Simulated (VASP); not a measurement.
# BaHg (Pm-3m) in VASP: notebook, part 2 of 2

VASP 6.6.1.

**4. Relaxation of cell and atoms, LDA**

This run uses another cell than the first one, of 36.48 Å³/atom, 1.030 times its volume.

The input, INCAR:

```
ALGO = Normal
EDIFF = 1E-7
EDIFFG = -0.01
ENCUT = 600
GGA = CA
IBRION = 2
ISIF = 3
ISMEAR = 1
LASPH = T
LCHARG = F
LREAL = F
LWAVE = F
NELM = 80
NSW = 80
PREC = Accurate
SIGMA = 0.1
```

The input, KPOINTS:

```
k-points
0
Gamma
  6 6 6
```

The input, POSCAR:

```
BaHg
1.0
    4.1787600000      0.0000000000      0.0000000000
    0.0000000000      4.1787600000      0.0000000000
    0.0000000000      0.0000000000      4.1787600000
Ba Hg
1 1
Direct
    0.0000000000      0.0000000000      0.0000000000
    0.5000000000      0.5000000000      0.5000000000
```

Potentials or basis: VASP PAW LDA potentials, release 64 (Ba_sv, Hg).

The run is started by

```bash
cat potpaw_LDA.64/Ba_sv/POTCAR potpaw_LDA.64/Hg/POTCAR > POTCAR
mpirun -np 1 vasp_std > vasp.out
```

It used 95 s of CPU time on 1 thread of AMD EPYC 7R13 Processor (Zen 3), on a shared host.

It converged, with:

| Quantity | Value |
| --- | --- |
| Free energy | -4.3968 eV |
| Relaxed volume | 33.42 Å³/atom |
| Relaxed cell | a = 4.058 Å, b = 4.058 Å, c = 4.058 Å, α = 90.00°, β = 90.00°, γ = 90.00° |
| Space group after relaxing (to 0.05 Å) | Pm-3m (No. 221) |
| Energy gained by relaxing | 25.1 meV/atom |
| Ionic steps | 3 |
| Pressure after relaxing | 0.0 GPa |
| Band gap on the k mesh | zero (band 11 reaches 3.72 eV, above the bottom of band 12 at 1.40 eV) |

The path:
```csv
step,energy change (eV),largest force (eV/Å),pressure (GPa),volume (Å³)
1,0.0000,0.0000,-2.41,72.97
2,-0.0497,0.0000,-0.25,67.34
3,-0.0501,0.0000,-0.01,66.84
```

Final structure:
```xyz
2
Lattice="4.0583 0.0000 0.0000 0.0000 4.0583 0.0000 0.0000 0.0000 4.0583" Properties=species:S:1:pos:R:3 pbc="T T T"
Ba    0.0000    0.0000    0.0000
Hg    2.0291    2.0291    2.0291
```

Levels at points of the mesh, in eV from the Fermi level:
| k point | band 8 | band 9 | band 10 | band 11 | band 12 | band 13 | band 14 | band 15 |
| --- | --- | --- | --- | --- | --- | --- | --- | --- |
| (0.00, 0.00, 0.00) | -7.11 | -7.11 | -6.41 | 0.79 | 0.79 | 4.19 | 4.19 | 4.19 |
| (0.50, 0.00, 0.00) | -7.08 | -7.05 | -4.24 | -2.10 | 0.88 | 1.57 | 1.57 | 5.05 |
| (0.50, 0.50, 0.00) | -7.24 | -6.89 | -4.63 | 0.78 | 0.78 | 1.29 | 3.65 | 3.65 |
| (0.50, 0.50, 0.50) | -6.88 | -6.88 | -2.96 | -1.43 | -1.43 | -1.43 | 6.54 | 6.54 |

Caveat: spin-orbit coupling is left out, which moves the levels of the heavy elements.

**5. Relaxation of cell and atoms, BLYP+D3(BJ)**

This run uses another cell than the first one, of 36.48 Å³/atom, 1.030 times its volume.

The input, INCAR:

```
PREC     = Accurate       # precision mode
ENCUT    = 600            # plane-wave cutoff, eV
EDIFF    = 1E-6           # SCF threshold, eV
ISMEAR   = 1              # smearing method
SIGMA    = 0.1            # smearing width, eV
LREAL    = False          # projectors in reciprocal space
LASPH    = True           # aspherical terms in the spheres
NELM     = 80             # most SCF steps
ALGO     = Normal         # electronic algorithm
ISIF     = 3              # what is computed and relaxed
LWAVE    = False          # write WAVECAR
LCHARG   = False          # write CHGCAR
GGA      = B5             # functional
ALDAX    = 1.0          
AGGAX    = 1.0          
AGGAC    = 1.0          
ALDAC    = 0.0          
IVDW     = 12             # dispersion correction
VDW_S6   = 1.0          
VDW_S8   = 2.6996       
VDW_A1   = 0.4298       
VDW_A2   = 4.2359       
IBRION   = 2              # ionic algorithm
NSW      = 80             # ionic steps
EDIFFG   = -0.01          # ionic threshold
```

The input, KPOINTS:

```
Automatic mesh
0
Gamma
  6 6 6
```

POSCAR is that of step 4.

Potentials or basis: VASP PAW PBE potentials, release 64 (Ba_sv, Hg).

The run is started by

```bash
cat potpaw_PBE.64/Ba_sv/POTCAR potpaw_PBE.64/Hg/POTCAR > POTCAR
mpirun -np 1 vasp_std > vasp.out
```

OUTCAR:

```text
PREC = Accurate
   ENCUT = 600
   EDIFF = 1E-6
   ISMEAR = 1
   LREAL = False
   LASPH = True
   NELM = 80
   ISIF = 3
   GGA = B5
   IVDW = 12
   IBRION = 2
   NSW = 80
   EDIFFG = -0.01
 IVDW          = 12

 ion  position               nearest neighbor table
   1  0.000  0.000  0.000-   2 3.62   2 3.62   2 3.62   2 3.62   2 3.62   2 3.62   2 3.62   2 3.62

   2  0.500  0.500  0.500-   1 3.62   1 3.62   1 3.62   1 3.62   1 3.62   1 3.62   1 3.62   1 3.62

  LATTYP: Found a simple cubic cell.
 ALAT       =     4.1787600000

  Lattice vectors:

 A1 = (   4.1787600000,   0.0000000000,   0.0000000000)
 A2 = (   0.0000000000,   4.1787600000,   0.0000000000)
 A3 = (   0.0000000000,   0.0000000000,   4.1787600000)

Analysis of symmetry for initial positions (statically):
=====================================================================
 Subroutine PRICEL returns:
 Original cell was already a primitive cell.

 Routine SETGRP: Setting up the symmetry group for a
 simple cubic supercell.

 Subroutine GETGRP returns: Found 48 space group operations
 (whereof 48 operations were pure point group operations)
 out of a pool of 48 trial point group operations.

The static configuration has the point symmetry O_h .

Analysis of symmetry for dynamics (positions and initial velocities):
=====================================================================
 Subroutine PRICEL returns:
 Original cell was already a primitive cell.

 Routine SETGRP: Setting up the symmetry group for a
 simple cubic supercell.

 Subroutine GETGRP returns: Found 48 space group operations
 (whereof 48 operations were pure point group operations)
 out of a pool of 48 trial point group operations.

The dynamic configuration has the point symmetry O_h .

 Subroutine INISYM returns: Found 48 space group operations
 (whereof 48 operations are pure point group operations),
 and found     1 'primitive' translations

----------------------------------------------------------------------------------------

                                     Primitive cell

  volume of cell :      72.9697

  direct lattice vectors                    reciprocal lattice vectors
     4.178760000  0.000000000  0.000000000     0.239305440  0.000000000  0.000000000
     0.000000000  4.178760000  0.000000000     0.000000000  0.239305440  0.000000000
     0.000000000  0.000000000  4.178760000     0.000000000  0.000000000  0.239305440

  length of vectors
     4.178760000  4.178760000  4.178760000     0.239305440  0.239305440  0.239305440

  position of ions in fractional coordinates (direct lattice)
     0.000000000  0.000000000  0.000000000
     0.500000000  0.500000000  0.500000000

  ion indices of the primitive-cell ions
   primitive index   ion index
                 1           1
                 2           2

----------------------------------------------------------------------------------------

[... 109 lines left out ...]
  ---------------------------------------------------
  ext. energy  EPLUGINS =         0.00000000
  ---------------------------------------------------
  free energy    TOTEN  =        -2.12738630 eV

  energy without entropy =       -2.12678013  energy(sigma->0) =       -2.12718424

------------------------ aborting loop because EDIFF is reached ----------------------------------------

 Edisp (eV)   -1.55112

 E8    (eV) :    -1.2331

  FORCE on cell =-STRESS in cart. coord.  units (eV):
  Direction    XX          YY          ZZ          XY          YZ          ZX
  --------------------------------------------------------------------------------------
  -------------------------------------------------------------------------------------
  Total      -0.17591    -0.17591    -0.17591    -0.00000     0.00000    -0.00000
  in kB      -3.86252    -3.86252    -3.86252    -0.00000     0.00000    -0.00000
  external pressure =       -3.86 kB  Pullay stress =        0.00 kB

 VOLUME and BASIS-vectors are now :
 -----------------------------------------------------------------------------
  energy-cutoff  :      600.00
  volume of cell :       72.97
      direct lattice vectors                 reciprocal lattice vectors
     4.178760000  0.000000000  0.000000000     0.239305440  0.000000000  0.000000000
     0.000000000  4.178760000  0.000000000     0.000000000  0.239305440  0.000000000
     0.000000000  0.000000000  4.178760000     0.000000000  0.000000000  0.239305440

 POSITION                                       TOTAL-FORCE (eV/Angst)
 -----------------------------------------------------------------------------------
      0.00000      0.00000      0.00000         0.000000      0.000000      0.000000
      2.08938      2.08938      2.08938         0.000000      0.000000      0.000000
 -----------------------------------------------------------------------------------
    total drift:                                0.000000      0.000000      0.000000

  FREE ENERGIE OF THE ION-ELECTRON SYSTEM (eV)
  ---------------------------------------------------
  free  energy   TOTEN  =        -3.6785076705 eV

  energy  without entropy=       -3.6779015044  energy(sigma->0) =       -3.67830562

--------------------------------------- Ionic step        2  -------------------------------------------

 number of electron      22.0000000 magnetization

 Free energy of the ion-electron system (eV)
  ---------------------------------------------------
  ext. energy  EPLUGINS =         0.00000000
  ---------------------------------------------------
  free energy    TOTEN  =        -2.10928618 eV

  energy without entropy =       -2.10869564  energy(sigma->0) =       -2.10908934

 E-fermi :   3.2337     XC(G=0):  -8.5828

 val. band max:        3.2242376402   @ k =   0.5000   0.5000   0.3333
 cond. band min:       3.2414435807   @ k =   0.5000   0.5000   0.1667
 fundamental gap:      0.0172059405
 Fermi energy:         3.2336620631

 k-point     1 :       0.0000    0.0000    0.0000
  band No.  band energies     occupation
      1     -25.3717      2.00000
      2     -10.4269      2.00000
      3     -10.4269      2.00000
      4     -10.4269      2.00000
      5      -4.0901      2.00000
      6      -4.0901      2.00000
      7      -3.8717      2.00000
      8      -3.8717      2.00000
      9      -3.8717      2.00000
     10      -2.9817      2.00000
     11       4.0822     -0.00000
     12       4.0822     -0.00000
     13       7.1244      0.00000
     14       7.1244      0.00000
[... 329 lines left out ...]
      2     -10.8004      2.00000
      3     -10.8004      2.00000
      4     -10.8004      2.00000
      5      -3.8849      2.00000
      6      -3.8849      2.00000
      7      -3.8849      2.00000
      8      -3.6779      2.00000
      9      -3.6779      2.00000
     10       0.0694      2.00000
     11       2.0042      2.00000
     12       2.0042      2.00000
     13       2.0042      2.00000
     14       9.2436      0.00000
     15       9.2436      0.00000

------------------------ aborting loop because EDIFF is reached ----------------------------------------

 Edisp (eV)   -1.57039

 E8    (eV) :    -1.2482

  FORCE on cell =-STRESS in cart. coord.  units (eV):
  Direction    XX          YY          ZZ          XY          YZ          ZX
  --------------------------------------------------------------------------------------
  -------------------------------------------------------------------------------------
  Total      -0.01313    -0.01313    -0.01313    -0.00000    -0.00000    -0.00000
  in kB      -0.29191    -0.29191    -0.29191    -0.00000    -0.00000    -0.00000
  external pressure =       -0.29 kB  Pullay stress =        0.00 kB

 VOLUME and BASIS-vectors are now :
 -----------------------------------------------------------------------------
  energy-cutoff  :      600.00
  volume of cell :       72.04
      direct lattice vectors                 reciprocal lattice vectors
     4.161028281  0.000000000 -0.000000000     0.240325211  0.000000000 -0.000000000
    -0.000000000  4.161028281 -0.000000000     0.000000000  0.240325211  0.000000000
     0.000000000  0.000000000  4.161028281     0.000000000  0.000000000  0.240325211

 POSITION                                       TOTAL-FORCE (eV/Angst)
 -----------------------------------------------------------------------------------
      0.00000      0.00000      0.00000         0.000000      0.000000      0.000000
      2.08051      2.08051      2.08051        -0.000000      0.000000      0.000000
 -----------------------------------------------------------------------------------
    total drift:                                0.000000      0.000000      0.000000

  FREE ENERGIE OF THE ION-ELECTRON SYSTEM (eV)
  ---------------------------------------------------
  free  energy   TOTEN  =        -3.6796764988 eV

  energy  without entropy=       -3.6790859591  energy(sigma->0) =       -3.67947965

 reached required accuracy - stopping structural energy minimisation
```

It used 120 s of CPU time on 1 thread of AMD EPYC 7R13 Processor (Zen 3) (shared host).

Results:

```yaml
Free_energy: -3.6797 eV
Relaxed_volume: 36.02 Å³/atom
Relaxed_cell: a = 4.161 Å, b = 4.161 Å, c = 4.161 Å, α = 90.00°, β = 90.00°, γ = 90.00°
Space_group_after_relaxing_to_0.05_Å: Pm-3m (No. 221)
Energy_gained_by_relaxing: 0.6 meV/atom
Ionic_steps: 2
Pressure_after_relaxing: 0.0 GPa
Band_gap_on_the_k_mesh: zero (band 11 reaches 4.12 eV, above the bottom of band 12 at 2.00 eV)
Dispersion_energy_per_atom: -0.785 eV
```

The path:
| step | energy change (eV) | largest force (eV/Å) | pressure (GPa) | volume (Å³) |
| --- | --- | --- | --- | --- |
| 1 | 0.0000 | 0.0000 | -0.39 | 72.97 |
| 2 | -0.0012 | 0.0000 | -0.03 | 72.04 |

Final structure:
```
Ba Hg
1.0
     4.16103    0.00000    0.00000
     0.00000    4.16103    0.00000
     0.00000    0.00000    4.16103
Ba Hg
1 1
Direct
  0.00000 0.00000 0.00000
  0.50000 0.50000 0.50000
```

Levels at points of the mesh, in eV from the Fermi level:
| k point | band 9 | band 10 | band 11 | band 12 | band 13 | band 14 |
| --- | --- | --- | --- | --- | --- | --- |
| (0.00, 0.00, 0.00) | -7.11 | -6.22 | 0.85 | 0.85 | 3.89 | 3.89 |
| (0.50, 0.00, 0.00) | -7.06 | -4.39 | -1.90 | 0.98 | 1.49 | 1.49 |
| (0.50, 0.50, 0.00) | -6.92 | -4.60 | 0.69 | 0.69 | 1.28 | 3.35 |
| (0.50, 0.50, 0.50) | -6.91 | -3.16 | -1.23 | -1.23 | -1.23 | 6.01 |

Caveat: the PAW data sets were made with another functional, which shifts forces and pressure a little; spin-orbit coupling is left out, which moves the levels of the heavy elements; pairwise dispersion overbinds metals, which lowers pressure and volume.

**6. The runs side by side**

```csv
task,level,potentials or basis,cell,cutoff (eV),gap on the mesh (eV),pressure (GPa),relaxed volume (Å³/atom)
single point,BLYP+D3(BJ),"VASP PAW PBE potentials, release 64 (Ba_sv, Hg)","a = 4.137 Å, 2 atoms",520,none,0.4,-
relaxation of cell and atoms,PBEsol+D3(BJ),"VASP PAW PBE potentials, release 64 (Ba_sv, Hg)","relaxed from a = 4.179 Å, 2 atoms",600,none,0.0,32.89
relaxation of cell and atoms,LDA,"VASP PAW LDA potentials, release 64 (Ba_sv, Hg)","relaxed from a = 4.179 Å, 2 atoms",600,none,0.0,33.42
relaxation of cell and atoms,BLYP+D3(BJ),"VASP PAW PBE potentials, release 64 (Ba_sv, Hg)","relaxed from a = 4.179 Å, 2 atoms",600,none,0.0,36.02
```

Alike in all rows: no spin polarisation; k mesh 6 × 6 × 6; smearing methfessel-paxton 0.1 eV.

Caveats: spin-orbit coupling is left out, which moves the levels of the heavy elements; the PAW data sets were made with another functional, which shifts forces and pressure a little (some runs); pairwise dispersion overbinds metals, which lowers pressure and volume (some runs).

Total energies depend on the potentials used, so only differences within one code and one set of settings carry meaning.
